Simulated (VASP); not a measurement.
# Rb3Na in VASP: further runs

The runs below take Rb3Na through single point, with PBEsol.

Everything below comes from runs of VASP 6.6.1. Logs are shortened: lines on timing, memory, paths and dates and some standing lists are left out, and cuts for length are marked.

### Step 1. The cell of the first run

It takes space group Fm-3m (No. 225, cubic). The conventional cell has a = 10.672 Å, b = 10.672 Å, c = 10.672 Å, α = 90.00°, β = 90.00°, γ = 90.00°.

### Step 2. Single point, PBEsol

Contents of INCAR:

```
ALGO     = Normal         # electronic algorithm
EDIFF    = 1E-6           # SCF threshold, eV
ENCUT    = 520            # plane-wave cutoff, eV
GGA      = PS             # functional
ISIF     = 2              # what is computed and relaxed
ISMEAR   = -1             # smearing method
LASPH    = True           # aspherical terms in the spheres
LCHARG   = True           # write CHGCAR
LELF     = True           # ELF
LREAL    = False          # projectors in reciprocal space
LVHAR    = True         
LWAVE    = False          # write WAVECAR
NBANDS   = 25             # bands
NELM     = 80             # most SCF steps
PREC     = Accurate       # precision mode
SIGMA    = 0.1            # smearing width, eV
```

Contents of KPOINTS:

```
k-points
0
Gamma
  4 4 4
```

Contents of POSCAR:

```
Rb3Na
1.0
    0.0000000000      5.3358180000      5.3358180000
    5.3358180000      0.0000000000      5.3358180000
    5.3358180000      5.3358180000      0.0000000000
Rb Na
3 1
Direct
    0.2500000000      0.2500000000      0.2500000000
    0.7500000000      0.7500000000      0.7500000000
    0.5000000000      0.5000000000      0.5000000000
    0.0000000000      0.0000000000      0.0000000000
```

Potentials or basis: VASP PAW PBE potentials, release 64 (Rb_sv, Na_pv).

On the command line:

```bash
$ cat potpaw_PBE.64/Rb_sv/POTCAR potpaw_PBE.64/Na_pv/POTCAR > POTCAR
$ mpirun -np 1 vasp_std > vasp.out
```

OUTCAR:

```text
EDIFF = 1E-6
   ENCUT = 520
   GGA = PS
   ISIF = 2
   ISMEAR = -1
   LASPH = True
   LREAL = False
   NELM = 80
   PREC = Accurate

 ion  position               nearest neighbor table
   1  0.250  0.250  0.250-   3 4.62   3 4.62   3 4.62   3 4.62   2 5.34   2 5.34   2 5.34   2 5.34
                             2 5.34   2 5.34
   2  0.750  0.750  0.750-   3 4.62   3 4.62   3 4.62   3 4.62   1 5.34   1 5.34   1 5.34   1 5.34
                             1 5.34   1 5.34
   3  0.500  0.500  0.500-   1 4.62   1 4.62   1 4.62   1 4.62   2 4.62   2 4.62   2 4.62   2 4.62

   4  0.000  0.000  0.000-

  LATTYP: Found a face centered cubic cell.
 ALAT       =    10.6716360000

  Lattice vectors:

 A1 = (   0.0000000000,   5.3358180000,   5.3358180000)
 A2 = (   5.3358180000,   0.0000000000,   5.3358180000)
 A3 = (   5.3358180000,   5.3358180000,   0.0000000000)

Analysis of symmetry for initial positions (statically):
=====================================================================
 Subroutine PRICEL returns:
 Original cell was already a primitive cell.

 Routine SETGRP: Setting up the symmetry group for a
 face centered cubic supercell.

 Subroutine GETGRP returns: Found 48 space group operations
 (whereof 48 operations were pure point group operations)
 out of a pool of 48 trial point group operations.

The static configuration has the point symmetry O_h .

Analysis of symmetry for dynamics (positions and initial velocities):
=====================================================================
 Subroutine PRICEL returns:
 Original cell was already a primitive cell.

 Routine SETGRP: Setting up the symmetry group for a
 face centered cubic supercell.

 Subroutine GETGRP returns: Found 48 space group operations
 (whereof 48 operations were pure point group operations)
 out of a pool of 48 trial point group operations.

The dynamic configuration has the point symmetry O_h .

 Subroutine INISYM returns: Found 48 space group operations
 (whereof 48 operations are pure point group operations),
 and found     1 'primitive' translations

----------------------------------------------------------------------------------------

                                     Primitive cell

  volume of cell :     303.8317

  direct lattice vectors                    reciprocal lattice vectors
     0.000000000  5.335818000  5.335818000    -0.093706345  0.093706345  0.093706345
     5.335818000  0.000000000  5.335818000     0.093706345 -0.093706345  0.093706345
     5.335818000  5.335818000  0.000000000     0.093706345  0.093706345 -0.093706345

  length of vectors
     7.545986182  7.545986182  7.545986182     0.162304150  0.162304150  0.162304150

  position of ions in fractional coordinates (direct lattice)
     0.250000000  0.250000000  0.250000000
     0.750000000  0.750000000  0.750000000
     0.500000000  0.500000000  0.500000000
     0.000000000  0.000000000  0.000000000

  ion indices of the primitive-cell ions
   primitive index   ion index
                 1           1
                 2           2
                 3           3
                 4           4

----------------------------------------------------------------------------------------

 KPOINTS: k-points

Automatic generation of k-mesh.
 Grid dimensions read from file:
 generate k-points for:    4    4    4

 Generating k-lattice:

  Cartesian coordinates                     Fractional coordinates (reciprocal lattice)
    -0.023426586  0.023426586  0.023426586     0.250000000  0.000000000  0.000000000
     0.023426586 -0.023426586  0.023426586     0.000000000  0.250000000  0.000000000
     0.023426586  0.023426586 -0.023426586     0.000000000  0.000000000  0.250000000

  Length of vectors
     0.040576037  0.040576037  0.040576037

  Shift w.r.t. Gamma in fractional coordinates (k-lattice)
     0.000000000  0.000000000  0.000000000

 Subroutine IBZKPT returns following result:
 ===========================================

 Found      8 irreducible k-points:

 Following reciprocal coordinates:
            Coordinates               Weight
  0.000000  0.000000  0.000000      1.000000
  0.250000  0.000000  0.000000      8.000000
  0.500000  0.000000  0.000000      4.000000
  0.250000  0.250000  0.000000      6.000000
  0.500000  0.250000  0.000000     24.000000
 -0.250000  0.250000  0.000000     12.000000
  0.500000  0.500000  0.000000      3.000000
 -0.250000  0.500000  0.250000      6.000000
   k-points           NKPTS =      8   k-points in BZ     NKDIM =      8   number of bands    NBANDS=     25
   number of dos      NEDOS =    301   number of ions     NIONS =      4
   total plane-waves  NPLWV = 175616
   dimension x,y,z NGX =    56 NGY =   56 NGZ =   56
   dimension x,y,z NGXF=   112 NGYF=  112 NGZF=  112
   ions per type =               3   1
   NGX,Y,Z   is equivalent  to a cutoff of  12.34, 12.34, 12.34 a.u.
   NGXF,Y,Z  is equivalent  to a cutoff of  24.67, 24.67, 24.67 a.u.
 SYSTEM =  unknown system
   PREC   = accura    normal or accurate (medium, high low for compatibility)
   ISTART =      0    job   : 0-new  1-cont  2-samecut
   ICHARG =      2    charge: 1-file 2-atom 10-const
   ISPIN  =      1    spin polarized calculation?
   LNONCOLLINEAR =      F non collinear calculations
   LSORBIT =      F    spin-orbit coupling
   LASPH  =      T    aspherical Exc in radial PAW
   ENCUT  =  520.0 eV  38.22 Ry    6.18 a.u.  14.03 14.03 14.03*2*pi/ulx,y,z
   NELM   =     80;   NELMIN=  2; NELMDL= -5     # of ELM steps
   EDIFF  = 0.1E-05   stopping-criterion for ELM
   LREAL  =      F    real-space projection
   EDIFFG = 0.1E-04   stopping-criterion for IOM
   NSW    =      0    number of steps for IOM
   IBRION =     -1    ionic relax: 0-MD 1-quasi-New 2-CG
   NFREE  =      0    steps in history (QN), initial steepest desc. (CG)
   ISIF   =      2    stress and relaxation
   ISYM   =      2    0-nonsym 1-usesym 2-fastsym
   POTIM  = 0.5000    time-step for ionic-motion
   TEBEG  =    0.0;   TEEND  =   0.0 temperature during run
   PSTRESS=    0.0 pullay stress
   NELECT =      34.0000    total number of electrons
   NUPDOWN=      -1.0000    fix difference up-down
   EMIN   =  10.00;   EMAX   =-10.00  energy-range for DOS
   EFERMI =   0.00;   METHOD = LEGACY
   ISMEAR =    -1;   SIGMA  =   0.10  broadening in eV -4-tet -1-fermi 0-gaus
   EFERMI_NEDOS =   21; number of points for ismear=-14 and -15
   IALGO  =     38    algorithm
   IMIX   =      4    mixing-type and parameters
     AMIX     =   0.40;   BMIX     =  1.00
     AMIX_MAG =   1.60;   BMIX_MAG =  1.00
  volume/ion in A,a.u.               =      75.96       512.59
  Fermi-wavevector in a.u.,A,eV,Ry     =   0.788903  1.490810  8.467824  0.622368
  Thomas-Fermi vector in A             =   1.893937
   LORBIT       =      0    0 simple, 1 ext, 2 COOP (PROOUT), +10 PAW based schemes
   GGA     = PS    functional components
   LHFCALC =     F    Hartree Fock is set to
   AEXX    =    0.0000 exact exchange contribution
   IVDW    =     0    specifies the selected vdW correction
   LEPSILON=     F    determine dielectric tensor
   LRPA    =     F    only Hartree local field effects (RPA)
 non-spin polarized calculation
  energy-cutoff  :      520.00
  volume of cell :      303.83
 maximum number of plane-waves:      8212
   NGX = 29   NGY = 29   NGZ = 29

 number of electron      33.9999993 magnetization

 Free energy of the ion-electron system (eV)
  ---------------------------------------------------
  ext. energy  EPLUGINS =         0.00000000
  ---------------------------------------------------
  free energy    TOTEN  =        -4.40050752 eV

  energy without entropy =       -4.29438050  energy(sigma->0) =       -4.34744401

 E-fermi :  -0.0185     XC(G=0):  -5.7171

 val. band max:       -0.1501128581   @ k =  -0.2500   0.2500   0.0000
 cond. band min:       0.0795494327   @ k =  -0.2500   0.2500   0.0000
 fundamental gap:      0.2296622908
 Fermi energy:        -0.0184820939

 k-point     1 :       0.0000    0.0000    0.0000
  band No.  band energies     occupation
      1     -28.8972      2.00000
      2     -28.7594      2.00000
      3     -28.7579      2.00000
      4     -25.1192      2.00000
      5     -25.1192      2.00000
      6     -25.1192      2.00000
[... 17 lines left out ...]
     24       1.8000      0.00000
     25       2.1611      0.00000

 k-point     2 :       0.2500    0.0000    0.0000
  band No.  band energies     occupation
      1     -28.8971      2.00000
      2     -28.7592      2.00000
      3     -28.7582      2.00000
      4     -25.1192      2.00000
      5     -25.1192      2.00000
      6     -25.1192      2.00000
[... 17 lines left out ...]
     24       2.0458      0.00000
     25       2.5720      0.00000

 k-point     3 :       0.5000    0.0000    0.0000
  band No.  band energies     occupation
      1     -28.8970      2.00000
      2     -28.7588      2.00000
      3     -28.7587      2.00000
      4     -25.1192      2.00000
      5     -25.1192      2.00000
      6     -25.1192      2.00000
[... 17 lines left out ...]
     24       2.4725      0.00000
     25       2.4725      0.00000

 k-point     4 :       0.2500    0.2500    0.0000
  band No.  band energies     occupation
      1     -28.8971      2.00000
      2     -28.7592      2.00000
      3     -28.7582      2.00000
      4     -25.1192      2.00000
      5     -25.1192      2.00000
      6     -25.1192      2.00000
[... 17 lines left out ...]
     24       2.3590      0.00000
     25       3.1710      0.00000

 k-point     5 :       0.5000    0.2500    0.0000
  band No.  band energies     occupation
      1     -28.8970      2.00000
      2     -28.7590      2.00000
      3     -28.7586      2.00000
      4     -25.1192      2.00000
      5     -25.1192      2.00000
      6     -25.1192      2.00000
[... 17 lines left out ...]
     24       2.6207      0.00000
     25       2.6819      0.00000

 k-point     6 :      -0.2500    0.2500    0.0000
  band No.  band energies     occupation
      1     -28.8970      2.00000
      2     -28.7590      2.00000
      3     -28.7585      2.00000
      4     -25.1192      2.00000
      5     -25.1192      2.00000
      6     -25.1192      2.00000
[... 17 lines left out ...]
     24       2.3191      0.00000
     25       2.8156      0.00000

 k-point     7 :       0.5000    0.5000    0.0000
  band No.  band energies     occupation
      1     -28.8969      2.00000
      2     -28.7591      2.00000
      3     -28.7585      2.00000
      4     -25.1192      2.00000
      5     -25.1192      2.00000
      6     -25.1192      2.00000
[... 17 lines left out ...]
     24       2.8733      0.00000
     25       2.9898      0.00000

 k-point     8 :      -0.2500    0.5000    0.2500
  band No.  band energies     occupation
      1     -28.8969      2.00000
      2     -28.7588      2.00000
      3     -28.7588      2.00000
      4     -25.1192      2.00000
      5     -25.1192      2.00000
      6     -25.1192      2.00000
[... 17 lines left out ...]
     24       2.9356      0.00000
     25       3.1505      0.00000

------------------------ aborting loop because EDIFF is reached ----------------------------------------

  FORCE on cell =-STRESS in cart. coord.  units (eV):
  Direction    XX          YY          ZZ          XY          YZ          ZX
  --------------------------------------------------------------------------------------
  -------------------------------------------------------------------------------------
  Total       -0.3512591     -0.3512591     -0.3512591      0.0000000      0.0000000      0.0000000
  in kB       -1.8522736     -1.8522736     -1.8522736      0.0000000      0.0000000      0.0000000
  external PRESSURE =      -1.8522736 kB  Pullay stress =       0.0000000 kB

 VOLUME and BASIS-vectors are now :
 -----------------------------------------------------------------------------
  energy-cutoff  :      520.00
  volume of cell :      303.83
      direct lattice vectors                 reciprocal lattice vectors
     0.000000000  5.335818000  5.335818000    -0.093706345  0.093706345  0.093706345
     5.335818000  0.000000000  5.335818000     0.093706345 -0.093706345  0.093706345
     5.335818000  5.335818000  0.000000000     0.093706345  0.093706345 -0.093706345

 POSITION                                       TOTAL-FORCE (eV/Angst)
 -----------------------------------------------------------------------------------
      2.66791      2.66791      2.66791        -0.000000     -0.000000     -0.000000
      8.00373      8.00373      8.00373         0.000000      0.000000      0.000000
      5.33582      5.33582      5.33582        -0.000000      0.000000     -0.000000
      0.00000      0.00000      0.00000        -0.000000      0.000000      0.000000
 -----------------------------------------------------------------------------------
    total drift:                                0.000000      0.000000      0.000000

  FREE ENERGIE OF THE ION-ELECTRON SYSTEM (eV)
  ---------------------------------------------------
  free  energy   TOTEN  =        -4.4005075203 eV

  energy  without entropy=       -4.2943804957  energy(sigma->0) =       -4.34744401
```

Run time: 72 s. Hardware: 1 thread of Intel Xeon Platinum 8259CL at 2.50GHz (Skylake/Cascade Lake), shared host; peak memory 0.43 GiB.

What came out:

```
Free energy            : -4.4005 eV
Pressure               : -0.2 GPa
Band gap on the k mesh : zero (bands 17 and 18 overlap by 1.46 eV)
```

Caveat: the PAW data sets were made with another functional, which shifts forces and pressure a little.

(Continued in part 2 of 2.)
